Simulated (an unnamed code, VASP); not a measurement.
# IrO2 in two plane-wave programs

Wanted: the spread between two codes on one cell, functional and k mesh.

Main program and level: unnamed code; plane waves, with VASP 6.6.1 beside it; single point at PBEsol.

The database entry behind the starting cell is an old determination (1926), so it need not match the best structure at ambient conditions.

### 1. Starting point

The structure is tetragonal, space group P4_2/mnm (No. 136). Conventional cell: a = 4.499 Å, b = 4.499 Å, c = 3.146 Å, α = 90.00°, β = 90.00°, γ = 90.00°. Nearest to Ir lie 6 O at 1.98 Å. O has 3 Ir at 1.98 Å nearest. Farther neighbours and most contacts between anions are not listed.

### 2. VASP: single point, PBEsol

With cell and atoms fixed, the geometry can't cause a difference; cores, projectors, grids and the points listed under the comparison can.

Lines of VASP's logs that name or quote its potential files are left out.

INCAR reads:

```
SYSTEM = IrO2
PREC = Accurate
ENCUT = 520
EDIFF = 1E-05
NELM = 100
ISMEAR = 0
SIGMA = 0.05
LREAL = .FALSE.
ALGO = Normal
GGA = PS
NBANDS = 27
LASPH = .TRUE.
LORBIT = 11
LWAVE = .FALSE.
LCHARG = .FALSE.
KPAR = 8
```

POSCAR reads:

```
IrO2
1.0
    4.4990000000      0.0000000000      0.0000000000
    0.0000000000      4.4990000000      0.0000000000
    0.0000000000      0.0000000000      3.1460000000
Ir O
2 4
Direct
    0.5000000000      0.5000000000      0.5000000000
    0.0000000000      0.0000000000      0.0000000000
    0.8110000000      0.1890000000      0.5000000000
    0.6890000000      0.6890000000      0.0000000000
    0.1890000000      0.8110000000      0.5000000000
    0.3110000000      0.3110000000      0.0000000000
```

KPOINTS reads:

```
Automatic mesh
0
Gamma
6 6 8
0 0 0
```

Potentials, in the order of the species: Ir and O (PBE family, release 64).

Command:

```bash
> mpirun -np 8 vasp_std
```

Numbers of over 12 decimals in the logs are rounded to 6 here.

The log of the run:

```text
[banner, memory and clock lines left out]
running    8 mpi-ranks, on    1 nodes
 distrk:  each k-point on    1 cores,    8 groups
 distr:  one band on    1 cores,    1 groups

 POSCAR found type information on POSCAR IrO
 POSCAR found :  2 types and       6 ions
|                                                                             |
|           W    W    AA    RRRRR   N    N  II  N    N   GGGG   !!!           |
|           W    W   A  A   R    R  NN   N  II  NN   N  G    G  !!!           |
|           W    W  A    A  R    R  N N  N  II  N N  N  G       !!!           |
|           W WW W  AAAAAA  RRRRR   N  N N  II  N  N N  G  GGG   !            |
|           WW  WW  A    A  R   R   N   NN  II  N   NN  G    G                |
|           W    W  A    A  R    R  N    N  II  N    N   GGGG   !!!           |
|                                                                             |
|     For optimal performance we recommend to set                             |
|       NCORE = 2 up to number-of-cores-per-socket                            |
|     NCORE specifies how many cores store one orbital (NPAR=cpu/NCORE).      |
|     This setting can greatly improve the performance of VASP for DFT.       |
|     The default, NCORE=1 might be grossly inefficient on modern             |
|     multi-core architectures or massively parallel machines. Do your        |
|     Unfortunately you need to use the default for GW and RPA                |
|     calculations (for HF NCORE is supported but not extensively tested      |
|     yet).                                                                   |
|                                                                             |

|                                                                             |
|               ----> ADVICE to this user running VASP <----                  |
|                                                                             |
|     You enforced a specific xc type in the INCAR file but a different       |
|     [... a line on the potential file left out ...]
|     I HOPE YOU KNOW WHAT YOU ARE DOING!                                     |
|                                                                             |

 LDA part: xc-table for (Slater+PW92), standard interpolation
 POSCAR, INCAR and KPOINTS ok, starting setup
 FFT: planning ... GRIDC
 FFT: planning ... GRID_SOFT
 FFT: planning ... GRID
 WAVECAR not read
 entering main loop
       N       E                     dE             d eps       ncg     rms          rms(c)
DAV:   1     0.461495855205E+03    0.46150E+03   -0.21290E+04  2700   0.155E+03
DAV:   2     0.280790537557E+00   -0.46122E+03   -0.44439E+03  2742   0.445E+02
DAV:   3    -0.509362040913E+02   -0.51217E+02   -0.49410E+02  3587   0.152E+02
DAV:   4    -0.527771741980E+02   -0.18410E+01   -0.18276E+01  3190   0.288E+01
DAV:   5    -0.528218029983E+02   -0.44629E-01   -0.44596E-01  3571   0.445E+00    0.492E+01
DAV:   6    -0.462705876012E+02    0.65512E+01   -0.33259E+01  4024   0.563E+01    0.214E+01
DAV:   7    -0.456744261785E+02    0.59616E+00   -0.44990E+00  4043   0.269E+01    0.150E+01
DAV:   8    -0.455430012298E+02    0.13142E+00   -0.53282E-01  4142   0.862E+00    0.700E-01
DAV:   9    -0.455384481496E+02    0.45531E-02   -0.34437E-02  2879   0.133E+00    0.406E-01
DAV:  10    -0.455362908599E+02    0.21573E-02   -0.10235E-02  3475   0.107E+00    0.334E-01
DAV:  11    -0.455361375718E+02    0.15329E-03   -0.99088E-04  3740   0.261E-01    0.686E-02
DAV:  12    -0.455361313081E+02    0.62637E-05   -0.90471E-05  2991   0.763E-02
   1 F= -.45536131E+02 E0= -.45534349E+02  d E =-.356410E-02
```

From OUTCAR (step 2):

```text
ion  position               nearest neighbor table
   1  0.500  0.500  0.500-   3 1.98   5 1.98   4 1.98   6 1.98   4 1.98   6 1.98
   2  0.000  0.000  0.000-   4 1.98   6 1.98   5 1.98   3 1.98   3 1.98   5 1.98
   3  0.811  0.189  0.500-   1 1.98   2 1.98   2 1.98
   4  0.689  0.689  0.000-   2 1.98   1 1.98   1 1.98
   5  0.189  0.811  0.500-   1 1.98   2 1.98   2 1.98
   6  0.311  0.311  0.000-   2 1.98   1 1.98   1 1.98

  LATTYP: Found a simple tetragonal cell.
 ALAT       =     4.4990000000
 C/A-ratio  =     0.6992665037

 Subroutine GETGRP returns: Found 16 space group operations
 (whereof  8 operations were pure point group operations)

The static configuration has the point symmetry D_2h.
 The point group associated with its full space group is D_4h.

 Found     50 irreducible k-points:

   k-points           NKPTS =     50   k-points in BZ     NKDIM =     50   number of bands    NBANDS=     27

   dimension x,y,z NGX =    36 NGY =   36 NGZ =   24
   dimension x,y,z NGXF=    72 NGYF=   72 NGZF=   48

   ENCUT  =  520.0 eV  38.22 Ry    6.18 a.u.   8.37  8.37  5.85*2*pi/ulx,y,z

   NELECT =      42.0000    total number of electrons

 k-points in reciprocal lattice and weights: Automatic mesh
   0.00000000  0.00000000  0.00000000       0.003
   0.16666667  0.00000000  0.00000000       0.014
   0.33333333  0.00000000  0.00000000       0.014
   0.50000000  0.00000000  0.00000000       0.007
   0.16666667  0.16666667  0.00000000       0.014
   0.33333333  0.16666667  0.00000000       0.028
   0.50000000  0.16666667  0.00000000       0.014
   0.33333333  0.33333333  0.00000000       0.014
   0.50000000  0.33333333  0.00000000       0.014
[...]
0.50000000  0.33333333  0.50000000       0.014
   0.50000000  0.50000000  0.50000000       0.003

 average (electrostatic) potential at core
       1 -53.2821       2 -53.2821       3 -70.5434       4 -70.5434       5 -70.5434
       6 -70.5434

 E-fermi :   6.1253

 k-point     1 :       0.0000    0.0000    0.0000
  band No.  band energies     occupation
    ...
     17       3.6495      2.00000
     18       3.6813      2.00000
     19       3.6813      2.00000
     20       3.9702      2.00000
     21       3.9804      2.00000
     22       6.8356      0.00000
     23       7.4147      0.00000
     24      10.2166      0.00000
     25      10.4887      0.00000
     26      10.4887      0.00000
    ...

 k-point     2 :       0.1667    0.0000    0.0000
  band No.  band energies     occupation
    ...
     17       3.8652      2.00000
     18       3.9183      2.00000
     19       4.1131      2.00000
     20       4.3212      2.00000
     21       4.3657      2.00000
     22       7.1630      0.00000
     23       7.3431      0.00000
     24      10.3354      0.00000
     25      10.3727      0.00000
     26      10.7008      0.00000
    ...

 k-point     3 :       0.3333    0.0000    0.0000
  band No.  band energies     occupation
    ...
     17       4.2881      2.00000
     18       4.4115      2.00000
     19       4.5759      2.00000
     20       4.6419      2.00000
     21       5.1006      2.00000
     22       6.6148      0.00000
     23       8.4488      0.00000
     24      10.0385      0.00000
     25      10.1084      0.00000
     26      10.8147      0.00000
    ...

  Total       -0.6169319     -0.6169319      2.3438886     -0.0000000      0.0000000      0.0000000
  in kB      -15.5223378    -15.5223378     58.9734913     -0.0000000      0.0000000      0.0000000
  external PRESSURE =       9.3096052 kB  Pullay stress =       0.0000000 kB

  energy-cutoff  :      520.00
  volume of cell :       63.68
      direct lattice vectors                 reciprocal lattice vectors
     4.499000000  0.000000000  0.000000000     0.222271616  0.000000000  0.000000000
     0.000000000  4.499000000  0.000000000     0.000000000  0.222271616  0.000000000
     0.000000000  0.000000000  3.146000000     0.000000000  0.000000000  0.317863954

 POSITION                                       TOTAL-FORCE (eV/Angst)
 -----------------------------------------------------------------------------------
      2.24950      2.24950      1.57300        -0.000000      0.000000      0.000000
      0.00000      0.00000      0.00000        -0.000000      0.000000      0.000000
      3.64869      0.85031      1.57300        -0.405190      0.405190      0.000000
      3.09981      3.09981      0.00000         0.405190      0.405190      0.000000
      0.85031      3.64869      1.57300         0.405190     -0.405190      0.000000
      1.39919      1.39919      0.00000        -0.405190     -0.405190      0.000000
 -----------------------------------------------------------------------------------
    total drift:                                0.000000      0.000000     -0.000000

  FREE ENERGIE OF THE ION-ELECTRON SYSTEM (eV)
  ---------------------------------------------------
  free  energy   TOTEN  =       -45.5361313081 eV

  energy  without entropy=      -45.5325672104  energy(sigma->0) =      -45.53434926

 total charge
# of ion       s       p       d       tot
------------------------------------------
    1        0.632   0.848   6.903   8.383
    2        0.632   0.848   6.903   8.383
    3        1.548   3.444   0.000   4.992
    4        1.548   3.444   0.000   4.992
    5        1.548   3.444   0.000   4.992
    6        1.548   3.444   0.000   4.992
--------------------------------------------------
tot          7.456  15.472  13.807  36.734

[... 3 further parts left out ...]
```

This run has no spin polarisation, although Ir can carry a moment.

### 3. The unnamed code: single point, PBEsol

The unnamed code runs on its default PAW (the set named soft_2) files.

The same cell, functional, mesh and smearing now go to the unnamed code, which takes its cutoff from its data sets.

input.yaml reads:

```yaml
crystal:
  lattice:
    - [4.499, 0.0, 0.0]
    - [0.0, 4.499, 0.0]
    - [0.0, 0.0, 3.146]
  atoms:
    - { symbol: Ir, position: [0.5, 0.5, 0.5] }
    - { symbol: Ir, position: [0.0, 0.0, 0.0] }
    - { symbol: O, position: [0.811, 0.189, 0.5] }
    - { symbol: O, position: [0.689, 0.689, 0.0] }
    - { symbol: O, position: [0.189, 0.811, 0.5] }
    - { symbol: O, position: [0.311, 0.311, 0.0] }
hamiltonian:
  xc: pbesol
  pseudopotentials: { kind: paw }
kpoints:
  mp_grid: { grid: [6, 6, 8] }
scf:
  occupations: { method: gaussian, width: 0.05 }
  n_extra_bands: 5
output:
  forces: true
  stress: true
  eigenvalues: true
  write_density: true
  write_potential: true
  elf: true
  volumetric_format: npy
```

Command:

```bash
> dft run input.yaml --threads 4 --pin off --max-ram 9216MiB --backend cpu --events-out ev --progress --plain --runs-dir out
```

The log of the run:

```text
scf.n_extra_bands = 5 over 29 filled bands (N_el = 58.0): the run solves 34 bands
Engine: dft, aarch64-unknown-linux-gnu
Pseudopotentials: kind: paw
Pseudopotential: Ir, paw, valence charge 17, recommended cutoff 420 eV (normal), Ir.paw
Pseudopotential: O, paw, valence charge 6, recommended cutoff 420 eV (normal), O.paw
Functional definition: PBEsol
  exchange = pbesol_x
  correlation = pbesol_c
Crystal: 6 atoms, lattice volume = 63.678 Å³
Basis set: ecut = 420 eV, 1243 PW (Γ), exchange–correlation on 64×64×48 points (8 copies of the dense FFT grid, shifted against one another)
Bands: 34, of which v1, the nominal top of the filled ones, is band 29 counted from 1 (28 counted from 0)
Symmetry: 16 space group operations
Space group: P42/mnm (ITA 136), of the structure as read, at distance tolerance 4.0e-5 Å
k-points: 50 of 288
Non-local potential: Ir, projectors of the file, l = 0: 3, l = 1: 2, l = 2: 2, l = 3: 1
Non-local potential: O, projectors of the file, l = 0: 2, l = 1: 2, l = 2: 1
PAW form: soft (Blöchl's): semilocal exchange-correlation on the pseudo side does not see the compensation charge
PAW frozen core: Ir, regenerated for the run's functional, and the local potential with it (the file was generated under x = pbe(κ = 0.804, μ = 0.219515), c = pbe(β = 0.066725))
PAW frozen core: O, regenerated for the run's functional, and the local potential with it (the file was generated under x = pbe(κ = 0.804, μ = 0.219515), c = pbe(β = 0.066725))
PAW one-centre angular grid: Ir, 590 points (default); XC on 64 Gauss nodes
PAW one-centre angular grid: O, 110 points (default); XC on 64 Gauss nodes
Initial density: superposition of atomic densities (neutral atoms: chi_scale 0, normalization atom), corrected by the library's trained network
Initial wavefunctions: pseudopotential atomic-orbital guess
Functional: x = pbesol(κ = 0.804, μ = 0.123457), c = pbesol(β = 0.046)
SCF iter   1: F=—  HF=-25836.538510 eV  |F-HF|=—  |Δ(HF+E_count)|=         —  Δρ=1.99e-2  dr2=1.98e-1  ethr=1.77e-3  ⟨swp⟩=5.7  Hψ=6407  notcnv=0
preconditioner: auto → LDOS  [insulator: Δε(μ)=0.073 eV  Ē_g=10.249 eV  σ=0.050 eV  W_gap=0.55  n_scr=18 (ndim 8)  ℏωp=30.2 eV  f_vac=0.033  D(μ)=2.58/eV (n_scr^D=18)  ε∞_Penn≈9.7  β→1.0]
SCF iter   2: F=—  HF=-25836.503228 eV  |F-HF|=—  |Δ(HF+E_count)|=   3.53e-2  Δρ=1.20e-2  dr2=3.41e-2  ethr=3.41e-4  ⟨swp⟩=2.0  Hψ=3336  notcnv=0  defer=37
SCF iter   3: F=—  HF=-25836.493901 eV  |F-HF|=—  |Δ(HF+E_count)|=   9.33e-3  Δρ=3.58e-3  dr2=6.64e-3  ethr=5.89e-5  ⟨swp⟩=2.0  Hψ=2925  notcnv=0  defer=37
SCF iter   4: F=—  HF=-25836.492695 eV  |F-HF|=—  |Δ(HF+E_count)|=   1.21e-3  Δρ=9.42e-4  dr2=4.37e-4  ethr=1.14e-5  ⟨swp⟩=2.4  Hψ=2630  notcnv=0  defer=37
SCF iter   5: F=—  HF=-25836.492577 eV  |F-HF|=—  |Δ(HF+E_count)|=   1.17e-4  Δρ=1.49e-4  dr2=8.84e-6  ethr=7.54e-7  ⟨swp⟩=2.0  Hψ=2497  notcnv=0  defer=37
SCF iter   6: F=—  HF=-25836.492482 eV  |F-HF|=—  |Δ(HF+E_count)|=   9.50e-5  Δρ=2.27e-5  dr2=1.19e-7  ethr=1.52e-8  ⟨swp⟩=2.2  Hψ=2745  notcnv=0  defer=37
SCF iter   7: F=-25836.492483 eV  HF=-25836.492483 eV  |F-HF|=2.07e-9  |Δ(HF+E_count)|=   1.37e-7  Δρ=4.20e-6  dr2=7.32e-9  ethr=1.72e-10  ⟨swp⟩=10.1  Hψ=10792  notcnv=0
SCF 1 converged in 7 iterations: F = -25836.492483 eV  dr2 = 7.32e-9
  greatest PAW one-centre occupation: 1.000 electrons in one spin orbital (limit 2), on the Ir atom at site 1 (counted from 0), in its partial waves of l = 0
SCF converged after 7 iterations
Free energy (F): -25836.492483 eV
Harris-Foulkes:  -25836.492483 eV  (|F-HF|=2.07e-9)
Internal energy: -25836.488844 eV  (E = F + TS)
E sigma→0 (E₀):  -25836.490663 eV
Entropy (-TS):   -0.003639 eV (-0.607 meV/atom)
Fermi energy:    14.445159 eV
--- Per-component energies (eV) ---
  E_band       = -461.133538
  E_kinetic    = 1939.007115
  E_local      = -4456.144196  (includes V_loc(G=0)·N_el)
  E_nonlocal   = 346.565321
  E_hartree    = 1642.494379
  E_xc         = -818.190765
  E_vxc        = -965.283760  (∫ρ·V_xc dr)
  E_paw        = -18786.105410  (= ΣΔE_a)
  E_vpaw       = -610.272593  (= ΣTr[D̂ρ^β])
  E_aug_tail   = 0.010047  (compensation charges beyond the density's cutoff)
  E_ewald      = -5704.797054
  E_core_change = 0.671721  (= ΣΔE_core)
  E_smearing   = -0.003639  (= −TS)
  E_closure    = 0.000000  (closes the sum)
  Σ components = -25836.492483   (vs F -25836.492483, Δ=0.00e0)
--- Forces (eV/Å), atoms counted from 1 ---
  atom   1  Ir     0.00000000     0.00000000     0.00000000
  atom   2  Ir     0.00000000    -0.00000000     0.00000000
  atom   3  O     -0.37582094     0.37582094     0.00000000
  atom   4  O      0.37582094     0.37582094     0.00000000
  atom   5  O      0.37582094    -0.37582094     0.00000000
  atom   6  O     -0.37582094    -0.37582094     0.00000000
  max |Σ_I F_I| component: 1.11e-16 eV/Å
--- Stress (GPa, compression-positive) ---
       -3.956664       0.000000       0.000000
        0.000000      -3.956664       0.000000
        0.000000       0.000000       2.059573
  P = ⅓ Tr σ = -1.9513 GPa (-19.513 kbar)
--- Band table (eV; the first three rows and the last of 50) ---
  k-point 0: bands = [... 25 lower, 12.0252, 12.0252, 12.2796, 12.3193, 15.2077, 15.7436, 18.5241, 18.8442, ... 1 higher]
  k-point 1: bands = [... 25 lower, 12.4091, 12.4634, 12.8578, 12.8578, 15.5735, 15.5791, 18.4028, 18.4028, ... 1 higher]
  k-point 2: bands = [... 25 lower, 12.5201, 12.8488, 13.8002, 13.8002, 15.1026, 16.3362, 17.6406, 17.6406, ... 1 higher]
  k-point 49: bands = [... 25 lower, 12.6346, 13.1357, 13.1357, 14.0586, 14.0586, 16.8537, 16.8537, 17.5773, ... 1 higher]
```

Run time: 2.7 s. Hardware: 4 threads of Arm Neoverse V1, shared host; peak memory 0.4 GiB.

The column dr2 measures how far the density is from self-consistency, as an energy; F and HF (Harris–Foulkes) agree once it is small.

The run ends at a pressure of -1.95 GPa, with forces up to 0.53 eV/Å.

### 4. Side by side

Known differences besides the PAW data sets themselves: the data sets hold 58 valence electrons in the unnamed code (default PAW (the set named soft_2) files) and 42 in VASP; the cutoff is 420 eV in the unnamed code and 520 eV in VASP; the unnamed code makes its cores anew for this functional, VASP keeps those of its PBE data sets. Total energies have different zeros and are not compared.

Compared:

```tsv
quantity	unnamed code	VASP	difference
pressure (GPa)	-1.95	0.93	-2.88
```

Forces (eV/Å; atoms numbered as in POSCAR):

```tsv
atom	unnamed code x, y, z	VASP x, y, z
Ir1	0.000, 0.000, 0.000	0.000, 0.000, 0.000
Ir2	0.000, 0.000, 0.000	0.000, 0.000, 0.000
O3	-0.376, 0.376, 0.000	-0.405, 0.405, 0.000
O4	0.376, 0.376, 0.000	0.405, 0.405, 0.000
O5	0.376, -0.376, 0.000	0.405, -0.405, 0.000
O6	-0.376, -0.376, 0.000	-0.405, -0.405, 0.000
```

The forces differ by 20 meV/Å r.m.s., which is 7.2 % of the r.m.s. force of 0.27 eV/Å (both taken over all components). The unnamed code's pressure holds a Pulay correction of 0.82 GPa; VASP's holds none.

### 5. Looking for the cause

The difference is large enough to ask for its cause, so further runs change the set-up of one program at a time, as the table lists.

```tsv
run	r.m.s. force difference (% of the r.m.s. force)
as above	7.2
cores kept as stored, as VASP does, whose cores stay as stored	7.1
The unnamed code's larger PAW set (cutoff 900 eV)	6.2
norm-conserving potentials (cutoff 1143 eV)	8.5
```

Wall times of the further runs, in the table's order: the unnamed code 2.1 s, the unnamed code 9.2 s and the unnamed code 6.2 s, on 4 threads of Arm Neoverse V1, shared host.

### 6. Outcome

| Item | Value |
| --- | --- |
| r.m.s. force difference (single point, PBEsol) | 7.2 % of the r.m.s. force |
| difference in pressure (single point, PBEsol) | -2.9 GPa |

The difference in pressure is -2.9 GPa (single point, PBEsol), beyond the 1 GPa picked in this series as the mark of a large difference. Also far apart in the single point, PBEsol pair: the difference in pressure, -2.9 GPa. For single point, PBEsol: no further run halves the r.m.s. force difference; only the unnamed code's side was varied, and the unnamed code's runs with other potentials lie closer to each other than to VASP, which for this quantity points to VASP's side; this was not tested here. 1 further run on this material is not shown. Differences of this kind measure data sets and numerical settings, not the functional's error against experiment.

[Lines on the potential files, build, host, timing and source positions are cut from VASP's logs without a mark.]

[Logs are printed without paths, hosts, clocks, repeated set-up lines and the standing remarks that a program may print on its own settings, such as how far it seeks lower states.]

[Hosts, paths, dates, database ids (printed as entryN), source tags and the programs' standing remarks are cut or masked in the printed files.]
